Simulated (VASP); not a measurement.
Write the native input for VASP 6.6.1 that does the following.

```yaml
Task: relaxation of cell and atoms
Functional: PBE
Potentials_or_basis: VASP PAW PBE potentials, release 64 (Co, Ir)
Cutoff: 600 eV
k_mesh: 18 × 18 × 10
Occupations: gaussian, width 0.1 eV
Spin: collinear spin, typed start
Starting_moments: "[1.78, 0.33] μB"
Dipole_correction: no
Further_INCAR_settings: ALGO = Normal; EDIFF = 1e-07; IBRION = 2; EDIFFG = -0.005; NSW = 100; ISIF = 3
```

The structure of CoIr lies in POSCAR:

```
CoIr
1.0
    2.6746398389      0.0000000000      0.0000000000
   -1.3373199195      2.3163060465      0.0000000000
    0.0000000000      0.0000000000      4.1025210000
Co Ir
1 1
Direct
    0.0000000000      0.0000000000      0.0000000000
    0.6666666700      0.3333333300      0.5000000000
```

The cell comes from a database or a generator and needn't be the stable form of this composition.

One way to write it, as run:

INCAR

```
SYSTEM = CoIr
PREC = Accurate ; ENCUT = 600
EDIFF = 1E-7 ; ISMEAR = 0
SIGMA = 0.1 ; LREAL = .False.
LASPH = .True. ; NELM = 150
ALGO = Normal ; ISIF = 3
LWAVE = .False. ; LCHARG = .False.
ISPIN = 2 ; MAGMOM = 1.78 0.33
LORBIT = 11 ; LMAXMIX = 4
GGA = PE ; IBRION = 2
NSW = 100 ; EDIFFG = -0.005
```

KPOINTS

```
Automatic mesh
0
Gamma
  18 18 10
  0 0 0
```

Potentials or basis: VASP PAW PBE potentials, release 64 (Co, Ir).

Run with:

```sh
$ cat potpaw_PBE.64/Co/POTCAR potpaw_PBE.64/Ir/POTCAR > POTCAR
$ mpirun -np 1 vasp_std > vasp.out
```

Results of the run:

The relaxed volume is 13.00 Å³/atom and the relaxed cell is a = 2.678 Å, b = 2.678 Å, c = 4.185 Å, α = 90.00°, β = 90.00°, γ = 120.00°. The space group after relaxing (to 0.05 Å) is P-6m2 (No. 187), the energy gained by relaxing is 6.7 meV/atom and the ionic steps are 9. The pressure after relaxing is 0.0 GPa. The band gap on the k mesh is none (metal or under the smearing width), the net moment is 1.96 μB per cell and the site moments are Co +1.69; Ir +0.29 μB. The valence electrons inside the program's atomic spheres are Co 8.14; Ir 8.42.

Wall time 17 min on 1 thread of Intel(R) Xeon(R) Platinum 8375C CPU @ 2.90GHz (Ice Lake), with other jobs on the host, peak memory 0.34 GiB.
